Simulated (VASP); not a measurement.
# CsKICl (P4/mmm) in VASP: a series of runs

CsKICl is run at these levels: PBEsol; tasks: single point, relaxation of cell and atoms.

Program: VASP 6.6.1. These are calculated values, not measurements. Logs are shortened: lines on timing, memory, paths and dates and some standing lists are left out, and cuts for length are marked.

### 1 The cell of the first run

The structure is tetragonal, space group P4/mmm (No. 123). The conventional cell has a = 4.552 Å, b = 4.552 Å, c = 6.735 Å, α = 90.00°, β = 90.00°, γ = 90.00°. K (site symmetry 4/mmm) has 4 I at 3.22 Å and 2 Cl at 3.37 Å within 4.2 Å. Cs (site symmetry 4/mmm) has 4 Cl at 3.22 Å and 2 I at 3.37 Å within 4.2 Å. I (site symmetry 4/mmm) has 4 K at 3.22 Å and 2 Cs at 3.37 Å within 4.2 Å. Cl (site symmetry 4/mmm) has 4 Cs at 3.22 Å and 2 K at 3.37 Å within 4.2 Å.

### 2 Single point, PBEsol

INCAR

```
SYSTEM = CsKICl
PREC = Accurate
ENCUT = 520
EDIFF = 1E-6
ISMEAR = 0
SIGMA = 0.01
LREAL = .FALSE.
LASPH = .TRUE.
NELM = 100
ALGO = Normal
ISIF = 2
LWAVE = .FALSE.
LCHARG = .FALSE.
GGA = PS
NBANDS = 24
```

KPOINTS

```
Automatic mesh
0
G
  4 4 4
  0 0 0
```

POSCAR

```
CsKICl
1.0
    4.5519082012      0.0000000000      0.0000000000
    0.0000000000      4.5519082012      0.0000000000
    0.0000000000      0.0000000000      6.7348259111
K Cs I Cl
1 1 1 1
Direct
    0.0000000000      0.0000000000      0.0000000000
    0.5000000000      0.5000000000      0.5000000000
    0.5000000000      0.5000000000      0.0000000000
    0.0000000000      0.0000000000      0.5000000000
```

Potentials or basis: VASP PAW PBE potentials, release 64 (K_sv, Cs_sv, I, Cl).

Started as:

```bash
cat potpaw_PBE.64/K_sv/POTCAR potpaw_PBE.64/Cs_sv/POTCAR potpaw_PBE.64/I/POTCAR potpaw_PBE.64/Cl/POTCAR > POTCAR
mpirun -np 1 vasp_std > vasp.out
```

OUTCAR:

```text
SYSTEM = CsKICl
   PREC = Accurate
   ENCUT = 520
   EDIFF = 1E-6
   ISMEAR = 0
   LREAL = .FALSE.
   LASPH = .TRUE.
   NELM = 100
   ISIF = 2
   GGA = PS

 ion  position               nearest neighbor table
   1  0.000  0.000  0.000-   3 3.22   3 3.22   3 3.22   3 3.22
   2  0.500  0.500  0.500-   3 3.37   3 3.37
   3  0.500  0.500  0.000-   1 3.22   1 3.22   1 3.22   1 3.22   2 3.37   2 3.37
   4  0.000  0.000  0.500-

  LATTYP: Found a simple tetragonal cell.
 ALAT       =     4.5519082012
 C/A-ratio  =     1.4795610134

  Lattice vectors:

 A1 = (   4.5519082012,   0.0000000000,   0.0000000000)
 A2 = (   0.0000000000,   4.5519082012,   0.0000000000)
 A3 = (   0.0000000000,   0.0000000000,   6.7348259111)

Analysis of symmetry for initial positions (statically):
=====================================================================
 Subroutine PRICEL returns:
 Original cell was already a primitive cell.

 Routine SETGRP: Setting up the symmetry group for a
 simple tetragonal supercell.

 Subroutine GETGRP returns: Found 16 space group operations
 (whereof 16 operations were pure point group operations)
 out of a pool of 16 trial point group operations.

The static configuration has the point symmetry D_4h.

Analysis of symmetry for dynamics (positions and initial velocities):
=====================================================================
 Subroutine PRICEL returns:
 Original cell was already a primitive cell.

 Routine SETGRP: Setting up the symmetry group for a
 simple tetragonal supercell.

 Subroutine GETGRP returns: Found 16 space group operations
 (whereof 16 operations were pure point group operations)
 out of a pool of 16 trial point group operations.

The dynamic configuration has the point symmetry D_4h.

 Subroutine INISYM returns: Found 16 space group operations
 (whereof 16 operations are pure point group operations),
 and found     1 'primitive' translations

----------------------------------------------------------------------------------------

                                     Primitive cell

  volume of cell :     139.5447

  direct lattice vectors                    reciprocal lattice vectors
     4.551908201  0.000000000  0.000000000     0.219688086  0.000000000  0.000000000
     0.000000000  4.551908201  0.000000000     0.000000000  0.219688086  0.000000000
     0.000000000  0.000000000  6.734825911     0.000000000  0.000000000  0.148481937

  length of vectors
     4.551908201  4.551908201  6.734825911     0.219688086  0.219688086  0.148481937

  position of ions in fractional coordinates (direct lattice)
     0.000000000  0.000000000  0.000000000
     0.500000000  0.500000000  0.500000000
     0.500000000  0.500000000  0.000000000
     0.000000000  0.000000000  0.500000000

  ion indices of the primitive-cell ions
   primitive index   ion index
                 1           1
                 2           2
                 3           3
                 4           4

----------------------------------------------------------------------------------------

 KPOINTS: Automatic mesh

Automatic generation of k-mesh.
 Grid dimensions read from file:
 generate k-points for:    4    4    4

 Generating k-lattice:

  Cartesian coordinates                     Fractional coordinates (reciprocal lattice)
     0.054922021  0.000000000  0.000000000     0.250000000  0.000000000  0.000000000
     0.000000000  0.054922021  0.000000000     0.000000000  0.250000000  0.000000000
     0.000000000  0.000000000  0.037120484     0.000000000  0.000000000  0.250000000

  Length of vectors
     0.054922021  0.054922021  0.037120484

  Shift w.r.t. Gamma in fractional coordinates (k-lattice)
     0.000000000  0.000000000  0.000000000

 Subroutine IBZKPT returns following result:
 ===========================================

 Found     18 irreducible k-points:

 Following reciprocal coordinates:
            Coordinates               Weight
  0.000000  0.000000  0.000000      1.000000
  0.250000  0.000000  0.000000      4.000000
  0.500000  0.000000  0.000000      2.000000
  0.250000  0.250000  0.000000      4.000000
  0.500000  0.250000  0.000000      4.000000
  0.500000  0.500000  0.000000      1.000000
[... 10 lines left out ...]
  0.500000  0.250000  0.500000      4.000000
  0.500000  0.500000  0.500000      1.000000
   k-points           NKPTS =     18   k-points in BZ     NKDIM =     18   number of bands    NBANDS=     24
   number of dos      NEDOS =    301   number of ions     NIONS =      4
   total plane-waves  NPLWV =  64800
   dimension x,y,z NGX =    36 NGY =   36 NGZ =   50
   dimension x,y,z NGXF=    72 NGYF=   72 NGZF=  100
   ions per type =               1   1   1   1
   NGX,Y,Z   is equivalent  to a cutoff of  13.15, 13.15, 12.34 a.u.
   NGXF,Y,Z  is equivalent  to a cutoff of  26.30, 26.30, 24.68 a.u.
 SYSTEM =  CsKICl
   PREC   = accura    normal or accurate (medium, high low for compatibility)
   ISTART =      0    job   : 0-new  1-cont  2-samecut
   ICHARG =      2    charge: 1-file 2-atom 10-const
   ISPIN  =      1    spin polarized calculation?
   LNONCOLLINEAR =      F non collinear calculations
   LSORBIT =      F    spin-orbit coupling
   LASPH  =      T    aspherical Exc in radial PAW
   ENCUT  =  520.0 eV  38.22 Ry    6.18 a.u.   8.46  8.46 12.52*2*pi/ulx,y,z
   NELM   =    100;   NELMIN=  2; NELMDL= -5     # of ELM steps
   EDIFF  = 0.1E-05   stopping-criterion for ELM
   LREAL  =      F    real-space projection
   EDIFFG = 0.1E-04   stopping-criterion for IOM
   NSW    =      0    number of steps for IOM
   IBRION =     -1    ionic relax: 0-MD 1-quasi-New 2-CG
   NFREE  =      0    steps in history (QN), initial steepest desc. (CG)
   ISIF   =      2    stress and relaxation
   ISYM   =      2    0-nonsym 1-usesym 2-fastsym
   POTIM  = 0.5000    time-step for ionic-motion
   TEBEG  =    0.0;   TEEND  =   0.0 temperature during run
   PSTRESS=    0.0 pullay stress
   NELECT =      32.0000    total number of electrons
   NUPDOWN=      -1.0000    fix difference up-down
   EMIN   =  10.00;   EMAX   =-10.00  energy-range for DOS
   EFERMI =   0.00;   METHOD = LEGACY
   ISMEAR =     0;   SIGMA  =   0.01  broadening in eV -4-tet -1-fermi 0-gaus
   EFERMI_NEDOS =   21; number of points for ismear=-14 and -15
   IALGO  =     38    algorithm
   IMIX   =      4    mixing-type and parameters
     AMIX     =   0.40;   BMIX     =  1.00
     AMIX_MAG =   1.60;   BMIX_MAG =  1.00
  volume/ion in A,a.u.               =      34.89       235.42
  Fermi-wavevector in a.u.,A,eV,Ry     =   1.002045  1.893590 13.661519  1.004093
  Thomas-Fermi vector in A             =   2.134506
   LORBIT       =      0    0 simple, 1 ext, 2 COOP (PROOUT), +10 PAW based schemes
   GGA     = PS    functional components
   LHFCALC =     F    Hartree Fock is set to
   AEXX    =    0.0000 exact exchange contribution
   IVDW    =     0    specifies the selected vdW correction
   LEPSILON=     F    determine dielectric tensor
   LRPA    =     F    only Hartree local field effects (RPA)
 non-spin polarized calculation
 Gauss-broadening in eV      SIGMA  =   0.01
  energy-cutoff  :      520.00
  volume of cell :      139.54
 maximum number of plane-waves:      3775
 NGX is ok and might be reduce to    36
   NGX = 17   NGY = 17   NGZ = 25

 number of electron      32.0000006 magnetization

 Free energy of the ion-electron system (eV)
  ---------------------------------------------------
  ext. energy  EPLUGINS =         0.00000000
  ---------------------------------------------------
  free energy    TOTEN  =       -12.08999981 eV

  energy without entropy =      -12.08999981  energy(sigma->0) =      -12.08999981

 E-fermi :   0.7929     XC(G=0):  -8.3024

 val. band max:        0.6527703554   @ k =   0.5000   0.5000   0.0000
 cond. band min:       4.7650503260   @ k =   0.5000   0.5000   0.0000
 fundamental gap:      4.1122799705
 Fermi energy:         0.7929064171

 k-point     1 :       0.0000    0.0000    0.0000
  band No.  band energies     occupation
      1     -27.7126      2.00000
      2     -18.6554      2.00000
      3     -12.2173      2.00000
      4     -11.3441      2.00000
      5     -11.3441      2.00000
      6     -11.2950      2.00000
[... 16 lines left out ...]
     23       7.7540      0.00000
     24       7.9557      0.00000

 k-point     2 :       0.2500    0.0000    0.0000
  band No.  band energies     occupation
      1     -27.7108      2.00000
      2     -18.6323      2.00000
      3     -12.2881      2.00000
      4     -11.5960      2.00000
      5     -11.3306      2.00000
      6     -11.2895      2.00000
[... 16 lines left out ...]
     23       8.3373      0.00000
     24       8.6234      0.00000

 k-point     3 :       0.5000    0.0000    0.0000
  band No.  band energies     occupation
      1     -27.7091      2.00000
      2     -18.6087      2.00000
      3     -12.3588      2.00000
      4     -11.7675      2.00000
      5     -11.3171      2.00000
      6     -11.2840      2.00000
[... 16 lines left out ...]
     23       8.6825      0.00000
     24       9.0940      0.00000

 k-point     4 :       0.2500    0.2500    0.0000
  band No.  band energies     occupation
      1     -27.7091      2.00000
      2     -18.6132      2.00000
      3     -12.2986      2.00000
      4     -11.5826      2.00000
      5     -11.3829      2.00000
      6     -11.2850      2.00000
[... 16 lines left out ...]
     23       8.7644      0.00000
     24       8.9163      0.00000

 k-point     5 :       0.5000    0.2500    0.0000
  band No.  band energies     occupation
      1     -27.7074      2.00000
      2     -18.5939      2.00000
      3     -12.3106      2.00000
      4     -11.6193      2.00000
      5     -11.3703      2.00000
      6     -11.2806      2.00000
[... 289 lines left out ...]
 k-point    16 :       0.2500    0.2500    0.5000
  band No.  band energies     occupation
      1     -27.7091      2.00000
      2     -18.6105      2.00000
      3     -12.3500      2.00000
      4     -11.6014      2.00000
      5     -11.3825      2.00000
      6     -11.2116      2.00000
[... 16 lines left out ...]
     23       8.2310      0.00000
     24       8.8491      0.00000

 k-point    17 :       0.5000    0.2500    0.5000
  band No.  band energies     occupation
      1     -27.7074      2.00000
      2     -18.5912      2.00000
      3     -12.3613      2.00000
      4     -11.6358      2.00000
      5     -11.3701      2.00000
      6     -11.2087      2.00000
[... 16 lines left out ...]
     23       9.0166      0.00000
     24       9.5409      0.00000

 k-point    18 :       0.5000    0.5000    0.5000
  band No.  band energies     occupation
      1     -27.7057      2.00000
      2     -18.5764      2.00000
      3     -12.3128      2.00000
      4     -11.4220      2.00000
      5     -11.4220      2.00000
      6     -11.2042      2.00000
[... 16 lines left out ...]
     23       9.4940      0.00000
     24      10.0973      0.00000

------------------------ aborting loop because EDIFF is reached ----------------------------------------

  FORCE on cell =-STRESS in cart. coord.  units (eV):
  Direction    XX          YY          ZZ          XY          YZ          ZX
  --------------------------------------------------------------------------------------
  -------------------------------------------------------------------------------------
  Total        4.4443728      4.4443728      4.4181153      0.0000000      0.0000000      0.0000000
  in kB       51.0279006     51.0279006     50.7264261      0.0000000      0.0000000      0.0000000
  external PRESSURE =      50.9274091 kB  Pullay stress =       0.0000000 kB

 VOLUME and BASIS-vectors are now :
 -----------------------------------------------------------------------------
  energy-cutoff  :      520.00
  volume of cell :      139.54
      direct lattice vectors                 reciprocal lattice vectors
     4.551908201  0.000000000  0.000000000     0.219688086  0.000000000  0.000000000
     0.000000000  4.551908201  0.000000000     0.000000000  0.219688086  0.000000000
     0.000000000  0.000000000  6.734825911     0.000000000  0.000000000  0.148481937

 POSITION                                       TOTAL-FORCE (eV/Angst)
 -----------------------------------------------------------------------------------
      0.00000      0.00000      0.00000         0.000000      0.000000      0.000000
      2.27595      2.27595      3.36741         0.000000      0.000000      0.000000
      2.27595      2.27595      0.00000         0.000000      0.000000      0.000000
      0.00000      0.00000      3.36741         0.000000      0.000000      0.000000
 -----------------------------------------------------------------------------------
    total drift:                                0.000000      0.000000      0.000000

  FREE ENERGIE OF THE ION-ELECTRON SYSTEM (eV)
  ---------------------------------------------------
  free  energy   TOTEN  =       -12.0899998083 eV

  energy  without entropy=      -12.0899998083  energy(sigma->0) =      -12.08999981
```

Run time: 34 s. Hardware: 1 thread of Intel Xeon 6975P-C (Granite Rapids), shared host; peak memory 0.27 GiB.

What came out:

* Free energy: -12.0900 eV
* Pressure: 5.1 GPa
* Band gap on the k mesh: 4.11 eV, direct

Caveat: the PAW data sets were made with another functional, which shifts forces and pressure a little; spin-orbit coupling is left out, which moves the levels of the heavy elements. A k mesh can miss the band edges.

### 3 Single point, PBEsol

This run uses another cell than the first one, of 43.64 Å³/atom, 1.251 times its volume.

INCAR

```
SYSTEM = CsKICl
ALGO = Normal
EDIFF = 1E-7
ENCUT = 520
GGA = PS
ISIF = 2
ISMEAR = 0
LASPH = .TRUE.
LCHARG = .FALSE.
LREAL = .FALSE.
LWAVE = .FALSE.
NBANDS = 24
NELM = 60
PREC = Accurate
SIGMA = 0.01
```

KPOINTS

```
k-points
0
G
  4 4 4
  0 0 0
```

POSCAR

```
CsKICl
1.0
    4.8798348547      0.0000000000      0.0000000000
    0.0000000000      4.8798348547      0.0000000000
    0.0000000000      0.0000000000      7.3302500665
K Cs I Cl
1 1 1 1
Direct
    0.0000000000      0.0000000000      0.0000000000
    0.5000000000      0.5000000000      0.5000000000
    0.5000000000      0.5000000000      0.0000000000
    0.0000000000      0.0000000000      0.5000000000
```

Potentials or basis: VASP PAW PBE potentials, release 64 (K_sv, Cs_sv, I, Cl).

Started as:

```bash
cat potpaw_PBE.64/K_sv/POTCAR potpaw_PBE.64/Cs_sv/POTCAR potpaw_PBE.64/I/POTCAR potpaw_PBE.64/Cl/POTCAR > POTCAR
mpirun -np 1 vasp_std > vasp.out
```

Run time: 54 s. Hardware: 1 thread of Intel Xeon 6975P-C (Granite Rapids), shared host; peak memory 0.29 GiB.

Results (log left out):

| Item | Value |
| --- | --- |
| Free energy | -12.5400 eV |
| Pressure | 0.0 GPa |
| Band gap on the k mesh | 4.08 eV, indirect (least direct gap 4.17 eV) |

Levels at points of the mesh, in eV from the valence-band top:
```csv
k point,band 12,band 13,band 14,band 15,band 16,band 17,band 18,band 19,band 20,band 21
"(0.00, 0.00, 0.00)",-0.28,-0.28,-0.14,-0.14,-0.09,4.08,4.98,6.32,6.48,6.61
"(0.50, 0.00, 0.00)",-0.86,-0.66,-0.62,-0.34,-0.12,5.73,5.86,6.56,7.23,7.26
"(0.50, 0.50, 0.00)",-0.76,-0.53,-0.22,-0.22,0.00,4.93,4.93,5.73,7.07,8.07
"(0.00, 0.00, 0.50)",-0.64,-0.26,-0.26,-0.19,-0.19,5.00,5.37,5.59,5.65,7.58
"(0.50, 0.00, 0.50)",-0.97,-0.66,-0.59,-0.51,-0.37,6.04,6.10,6.83,7.01,8.50
"(0.50, 0.50, 0.50)",-0.79,-0.60,-0.57,-0.25,-0.25,6.18,6.18,6.35,6.42,6.42
```

Caveat: the PAW data sets were made with another functional, which shifts forces and pressure a little; spin-orbit coupling is left out, which moves the levels of the heavy elements. A k mesh can miss the band edges.

### 4 Relaxation of cell and atoms, PBEsol

This run uses another cell than the first one, of 46.77 Å³/atom, 1.341 times its volume.

INCAR

```
  PREC = Accurate
  ENCUT = 600
  EDIFF = 1E-6
  ISMEAR = 0
  SIGMA = 0.01
  LREAL = F
  LASPH = T
  NELM = 80
  ALGO = Normal
  ISIF = 3
  LWAVE = F
  LCHARG = F
  GGA = PS
  IBRION = 2
  NSW = 80
  EDIFFG = -0.01
```

KPOINTS

```
regular mesh
0
Gamma
  4 4 4
```

POSCAR

```
CsKICl
1.0
    4.9911130000      0.0000000000      0.0000000000
    0.0000000000      4.9911130000      0.0000000000
    0.0000000000      0.0000000000      7.5094190000
K Cs I Cl
1 1 1 1
Direct
    0.0000000000      0.0000000000      0.0000000000
    0.5000000000      0.5000000000      0.5000000000
    0.5000000000      0.5000000000      0.0000000000
    0.0000000000      0.0000000000      0.5000000000
```

Started as:

```bash
cat potpaw_PBE.64/K_sv/POTCAR potpaw_PBE.64/Cs_sv/POTCAR potpaw_PBE.64/I/POTCAR potpaw_PBE.64/Cl/POTCAR > POTCAR
mpirun -np 1 vasp_std > vasp.out
```

Wall time 3 min (1 thread of Intel Xeon 6975P-C (Granite Rapids), shared host); peak memory 0.37 GiB.

Results (log left out):

```
Free energy                            : -12.5407 eV
Relaxed volume                         : 43.75 Å³/atom
Relaxed cell                           : a = 4.887 Å, b = 4.887 Å, c = 7.328 Å, α = 90.00°, β = 90.00°, γ = 90.00°
Space group after relaxing (to 0.05 Å) : P4/mmm (No. 123)
Energy gained by relaxing              : 7.1 meV/atom
Ionic steps                            : 6
Pressure after relaxing                : 0.0 GPa
Band gap on the k mesh                 : 4.07 eV, indirect (least direct gap 4.16 eV)
```

Step by step:
```
step  energy change (eV)  largest force (eV/Å)  pressure (GPa)  volume (Å³)
   1              0.0000                0.0000           -0.71       187.07
   2             -0.0197                0.0000           -0.41       181.52
   3             -0.0279                0.0000           -0.03       175.56
   4             -0.0280                0.0000            0.00       175.27
   5             -0.0282                0.0000            0.00       175.16
   6             -0.0283                0.0000            0.00       174.98
```

Final structure:
```cif
data_structure
_symmetry_space_group_name_H-M 'P 1'
_symmetry_Int_Tables_number 1
_cell_length_a 4.8867
_cell_length_b 4.8867
_cell_length_c 7.3275
_cell_angle_alpha 90.000
_cell_angle_beta 90.000
_cell_angle_gamma 90.000
_cell_volume 174.98
loop_
_atom_site_label
_atom_site_type_symbol
_atom_site_fract_x
_atom_site_fract_y
_atom_site_fract_z
_atom_site_occupancy
K1 K 0.00000 0.00000 0.00000 1
Cs1 Cs 0.50000 0.50000 0.50000 1
I1 I 0.50000 0.50000 0.00000 1
Cl1 Cl 0.00000 0.00000 0.50000 1
```

Levels at points of the mesh, in eV from the valence-band top:
| k point | band 14 | band 15 | band 16 | band 17 | band 18 | band 19 |
| --- | --- | --- | --- | --- | --- | --- |
| (0.00, 0.00, 0.00) | -0.15 | -0.15 | -0.09 | 4.07 | 4.98 | 6.33 |
| (0.50, 0.00, 0.00) | -0.61 | -0.34 | -0.12 | 5.72 | 5.85 | 6.56 |
| (0.50, 0.50, 0.00) | -0.23 | -0.23 | 0.00 | 4.93 | 4.93 | 5.72 |
| (0.00, 0.00, 0.50) | -0.26 | -0.19 | -0.19 | 4.99 | 5.37 | 5.58 |
| (0.50, 0.00, 0.50) | -0.59 | -0.51 | -0.37 | 6.04 | 6.09 | 6.82 |
| (0.50, 0.50, 0.50) | -0.57 | -0.25 | -0.25 | 6.19 | 6.19 | 6.34 |

Caveat: the PAW data sets were made with another functional, which shifts forces and pressure a little; spin-orbit coupling is left out, which moves the levels of the heavy elements. PBEsol gaps usually lie below the measured ones, often by a third to a half.

### 5 Overview

| task | cell | cutoff (eV) | gap on the mesh (eV) | pressure (GPa) |
| --- | --- | --- | --- | --- |
| single point | a = 4.552, b = 4.552, c = 6.735 Å, 4 atoms | 520 | 4.11 | 5.1 |
| single point | a = 4.880, b = 4.880, c = 7.330 Å, 4 atoms | 520 | 4.08 | 0.0 |
| relaxation of cell and atoms | relaxed from a = 4.991, b = 4.991, c = 7.509 Å, 4 atoms | 600 | 4.07 | 0.0 |

Alike in all rows: level PBEsol; potentials or basis VASP PAW PBE potentials, release 64 (K_sv, Cs_sv, I, Cl); no spin polarisation; k mesh 4 × 4 × 4; smearing gaussian 0.01 eV.

Caveats: the PAW data sets were made with another functional, which shifts forces and pressure a little; spin-orbit coupling is left out, which moves the levels of the heavy elements.

Total energies depend on the potentials used, so only differences within one code and one set of settings carry meaning.
